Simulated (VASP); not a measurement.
# LaZn (Pm-3m) in VASP: notebook

The runs below take LaZn through single point, relaxation of cell and atoms, relaxation of the atoms, with r2SCAN.

Program: VASP 6.6.1. These are calculated values, not measurements. Logs are shortened: lines on timing, memory, paths and dates and some standing lists are left out, and cuts for length are marked.

**1. The cell of the first run**

It takes space group Pm-3m (No. 221, cubic). The conventional cell has a = 3.832 Å, b = 3.832 Å, c = 3.832 Å, α = 90.00°, β = 90.00°, γ = 90.00°. Within 4.4 Å of La (site symmetry m-3m) lie 8 Zn at 3.32 Å and 6 La at 3.83 Å. Zn (site symmetry m-3m) has 8 La at 3.32 Å and 6 Zn at 3.83 Å within 4.4 Å.

**2. Single point, r2SCAN**

The input, POSCAR:

```
LaZn
1.0
    3.8319238400      0.0000000000      0.0000000000
    0.0000000000      3.8319238400      0.0000000000
    0.0000000000      0.0000000000      3.8319238400
La Zn
1 1
Direct
    0.5000000000      0.5000000000      0.5000000000
    0.0000000000      0.0000000000      0.0000000000
```

The input, INCAR.step1:

```
PREC     = Accurate       # precision mode
ENCUT    = 520            # plane-wave cutoff, eV
ISMEAR   = -1             # smearing method
SIGMA    = 0.1            # smearing width, eV
LREAL    = F              # projectors in reciprocal space
LASPH    = T              # aspherical terms in the spheres
NELM     = 60             # most SCF steps
NBANDS   = 18             # bands
GGA      = PE             # functional
ALGO     = Normal         # electronic algorithm
EDIFF    = 1E-4           # SCF threshold, eV
LWAVE    = T              # write WAVECAR
LCHARG   = F              # write CHGCAR
```

The input, INCAR.step2:

```
PREC     = Accurate       # precision mode
ENCUT    = 520            # plane-wave cutoff, eV
EDIFF    = 1E-7           # SCF threshold, eV
ISMEAR   = -1             # smearing method
SIGMA    = 0.1            # smearing width, eV
LREAL    = F              # projectors in reciprocal space
LASPH    = T              # aspherical terms in the spheres
NELM     = 60             # most SCF steps
ALGO     = Normal         # electronic algorithm
ISIF     = 2              # what is computed and relaxed
LWAVE    = F              # write WAVECAR
LCHARG   = F              # write CHGCAR
METAGGA  = R2SCAN         # meta-GGA
LMIXTAU  = T            
NBANDS   = 18             # bands
ISTART   = 1
```

The input, KPOINTS:

```
regular mesh
0
Gamma
  9 9 9
```

Potentials or basis: VASP PAW PBE potentials, release 64 (La, Zn).

Started as:

```bash
$ cat potpaw_PBE.64/La/POTCAR potpaw_PBE.64/Zn/POTCAR > POTCAR
$ cp INCAR.step1 INCAR
$ mpirun -np 1 vasp_std > vasp.out
$ cp INCAR.step2 INCAR
$ mpirun -np 1 vasp_std > vasp.out
```

OUTCAR:

```text
PREC = Accurate
   ENCUT = 520
   EDIFF = 1E-7
   ISMEAR = -1
   LREAL = F
   LASPH = T
   NELM = 60
   ISIF = 2
   METAGGA = R2SCAN
   ISTART = 1

 ion  position               nearest neighbor table
   1  0.500  0.500  0.500-   2 3.32   2 3.32   2 3.32   2 3.32   2 3.32   2 3.32   2 3.32   2 3.32

   2  0.000  0.000  0.000-   1 3.32   1 3.32   1 3.32   1 3.32   1 3.32   1 3.32   1 3.32   1 3.32

  LATTYP: Found a simple cubic cell.
 ALAT       =     3.8319238400

  Lattice vectors:

 A1 = (   3.8319238400,   0.0000000000,   0.0000000000)
 A2 = (   0.0000000000,   3.8319238400,   0.0000000000)
 A3 = (   0.0000000000,   0.0000000000,   3.8319238400)

Analysis of symmetry for initial positions (statically):
=====================================================================
 Subroutine PRICEL returns:
 Original cell was already a primitive cell.

 Routine SETGRP: Setting up the symmetry group for a
 simple cubic supercell.

 Subroutine GETGRP returns: Found 48 space group operations
 (whereof 48 operations were pure point group operations)
 out of a pool of 48 trial point group operations.

The static configuration has the point symmetry O_h .

Analysis of symmetry for dynamics (positions and initial velocities):
=====================================================================
 Subroutine PRICEL returns:
 Original cell was already a primitive cell.

 Routine SETGRP: Setting up the symmetry group for a
 simple cubic supercell.

 Subroutine GETGRP returns: Found 48 space group operations
 (whereof 48 operations were pure point group operations)
 out of a pool of 48 trial point group operations.

The dynamic configuration has the point symmetry O_h .

 Subroutine INISYM returns: Found 48 space group operations
 (whereof 48 operations are pure point group operations),
 and found     1 'primitive' translations

----------------------------------------------------------------------------------------

                                     Primitive cell

  volume of cell :      56.2666

  direct lattice vectors                    reciprocal lattice vectors
     3.831923840  0.000000000  0.000000000     0.260965521  0.000000000  0.000000000
     0.000000000  3.831923840  0.000000000     0.000000000  0.260965521  0.000000000
[... 73 lines left out ...]
   NGX,Y,Z   is equivalent  to a cutoff of  12.15, 12.15, 12.15 a.u.
   NGXF,Y,Z  is equivalent  to a cutoff of  24.30, 24.30, 24.30 a.u.
 SYSTEM =  unknown system
   PREC   = accura    normal or accurate (medium, high low for compatibility)
   ISTART =      1    job   : 0-new  1-cont  2-samecut
   ICHARG =      0    charge: 1-file 2-atom 10-const
   ISPIN  =      1    spin polarized calculation?
   LNONCOLLINEAR =      F non collinear calculations
   LSORBIT =      F    spin-orbit coupling
   LASPH  =      T    aspherical Exc in radial PAW
   ENCUT  =  520.0 eV  38.22 Ry    6.18 a.u.   7.12  7.12  7.12*2*pi/ulx,y,z
   NELM   =     60;   NELMIN=  2; NELMDL=  0     # of ELM steps
   EDIFF  = 0.1E-06   stopping-criterion for ELM
   LREAL  =      F    real-space projection
   EDIFFG = 0.1E-05   stopping-criterion for IOM
   NSW    =      0    number of steps for IOM
   IBRION =     -1    ionic relax: 0-MD 1-quasi-New 2-CG
   NFREE  =      0    steps in history (QN), initial steepest desc. (CG)
   ISIF   =      2    stress and relaxation
   ISYM   =      2    0-nonsym 1-usesym 2-fastsym
   POTIM  = 0.5000    time-step for ionic-motion
   TEBEG  =    0.0;   TEEND  =   0.0 temperature during run
   PSTRESS=    0.0 pullay stress
   NELECT =      23.0000    total number of electrons
   NUPDOWN=      -1.0000    fix difference up-down
   EMIN   =  10.00;   EMAX   =-10.00  energy-range for DOS
   EFERMI =   0.00;   METHOD = LEGACY
   ISMEAR =    -1;   SIGMA  =   0.10  broadening in eV -4-tet -1-fermi 0-gaus
   EFERMI_NEDOS =   21; number of points for ismear=-14 and -15
   IALGO  =     38    algorithm
   IMIX   =      4    mixing-type and parameters
     AMIX     =   0.40;   BMIX     =  1.00
     AMIX_MAG =   1.60;   BMIX_MAG =  1.00
  volume/ion in A,a.u.               =      28.13       189.85
  Fermi-wavevector in a.u.,A,eV,Ry     =   1.214975  2.295969 20.084425  1.476164
  Thomas-Fermi vector in A             =   2.350377
   LORBIT       =      0    0 simple, 1 ext, 2 COOP (PROOUT), +10 PAW based schemes
   METAGGA = R2SCAN    functional components
   LHFCALC =     F    Hartree Fock is set to
   AEXX    =    0.0000 exact exchange contribution
   IVDW    =     0    specifies the selected vdW correction
   LEPSILON=     F    determine dielectric tensor
   LRPA    =     F    only Hartree local field effects (RPA)
 non-spin polarized calculation
  energy-cutoff  :      520.00
  volume of cell :       56.27
 maximum number of plane-waves:      1528
   NGX = 15   NGY = 15   NGZ = 15

 number of electron      22.9999977 magnetization

 Free energy of the ion-electron system (eV)
  ---------------------------------------------------
  ext. energy  EPLUGINS =         0.00000000
  ---------------------------------------------------
  free energy    TOTEN  =       -39.31289839 eV

  energy without entropy =      -39.23839384  energy(sigma->0) =      -39.27564611

 E-fermi :   5.7825     XC(G=0): -10.5554

 val. band max:        5.7182635993   @ k =   0.2222   0.2222   0.2222
 cond. band min:       5.7910787629   @ k =   0.2222   0.1111   0.0000
 fundamental gap:      0.0728151636
 Fermi energy:         5.7825444213

 k-point     1 :       0.0000    0.0000    0.0000
  band No.  band energies     occupation
      1     -28.4418      2.00000
      2     -11.4086      2.00000
      3     -11.4086      2.00000
      4     -11.4086      2.00000
      5      -1.4706      2.00000
      6      -1.4706      2.00000
[... 481 lines left out ...]
      5      -1.4197      2.00000
      6      -1.3980      2.00000
[... 10 lines left out ...]
     17       8.0125      0.00000
     18       8.0574      0.00000

 [... further k-points ...]
[... 5 lines left out ...]
  --------------------------------------------------------------------------------------
  -------------------------------------------------------------------------------------
  Total       -0.8697086     -0.8697086     -0.8697086      0.0000000      0.0000000      0.0000000
  in kB      -24.7647383    -24.7647383    -24.7647383      0.0000000      0.0000000      0.0000000
  external PRESSURE =     -24.7647383 kB  Pullay stress =       0.0000000 kB

 VOLUME and BASIS-vectors are now :
 -----------------------------------------------------------------------------
  energy-cutoff  :      520.00
  volume of cell :       56.27
      direct lattice vectors                 reciprocal lattice vectors
     3.831923840  0.000000000  0.000000000     0.260965521  0.000000000  0.000000000
     0.000000000  3.831923840  0.000000000     0.000000000  0.260965521  0.000000000
     0.000000000  0.000000000  3.831923840     0.000000000  0.000000000  0.260965521

 POSITION                                       TOTAL-FORCE (eV/Angst)
 -----------------------------------------------------------------------------------
      1.91596      1.91596      1.91596         0.000000      0.000000      0.000000
      0.00000      0.00000      0.00000         0.000000      0.000000      0.000000
 -----------------------------------------------------------------------------------
    total drift:                                0.000000      0.000000      0.000000

  FREE ENERGIE OF THE ION-ELECTRON SYSTEM (eV)
  ---------------------------------------------------
  free  energy   TOTEN  =       -39.3128983903 eV

  energy  without entropy=      -39.2383938390  energy(sigma->0) =      -39.27564611
```

OUTCAR.step1:

```text
PREC = Accurate
   ENCUT = 520
   ISMEAR = -1
   LREAL = F
   LASPH = T
   NELM = 60
[... 723 lines left out ...]
 -----------------------------------------------------------------------------------
      1.91596      1.91596      1.91596         0.000000      0.000000      0.000000
      0.00000      0.00000      0.00000         0.000000      0.000000      0.000000
 -----------------------------------------------------------------------------------
    total drift:                               -0.000000      0.000000      0.000000

  FREE ENERGIE OF THE ION-ELECTRON SYSTEM (eV)
  ---------------------------------------------------
  free  energy   TOTEN  =        -6.6462676483 eV

  energy  without entropy=       -6.5674333338  energy(sigma->0) =       -6.60685049
```

Wall time 3.1 min (1 thread of Intel Xeon 6975P-C, shared host); peak memory 0.21 GiB.

What came out:

```
Free energy : -39.3129 eV
Pressure    : -2.5 GPa
```

Levels at points of the mesh, in eV from the Fermi level:
```tsv
k point	band 9	band 10	band 11	band 12	band 13	band 14
(0.00, 0.00, 0.00)	-7.12	-6.21	-0.27	-0.27	1.86	1.86
```

Caveat: the PAW data sets were made with another functional, which shifts forces and pressure a little; spin-orbit coupling is left out, which moves the levels of the heavy elements.

(Continued in part 2 of 2.)
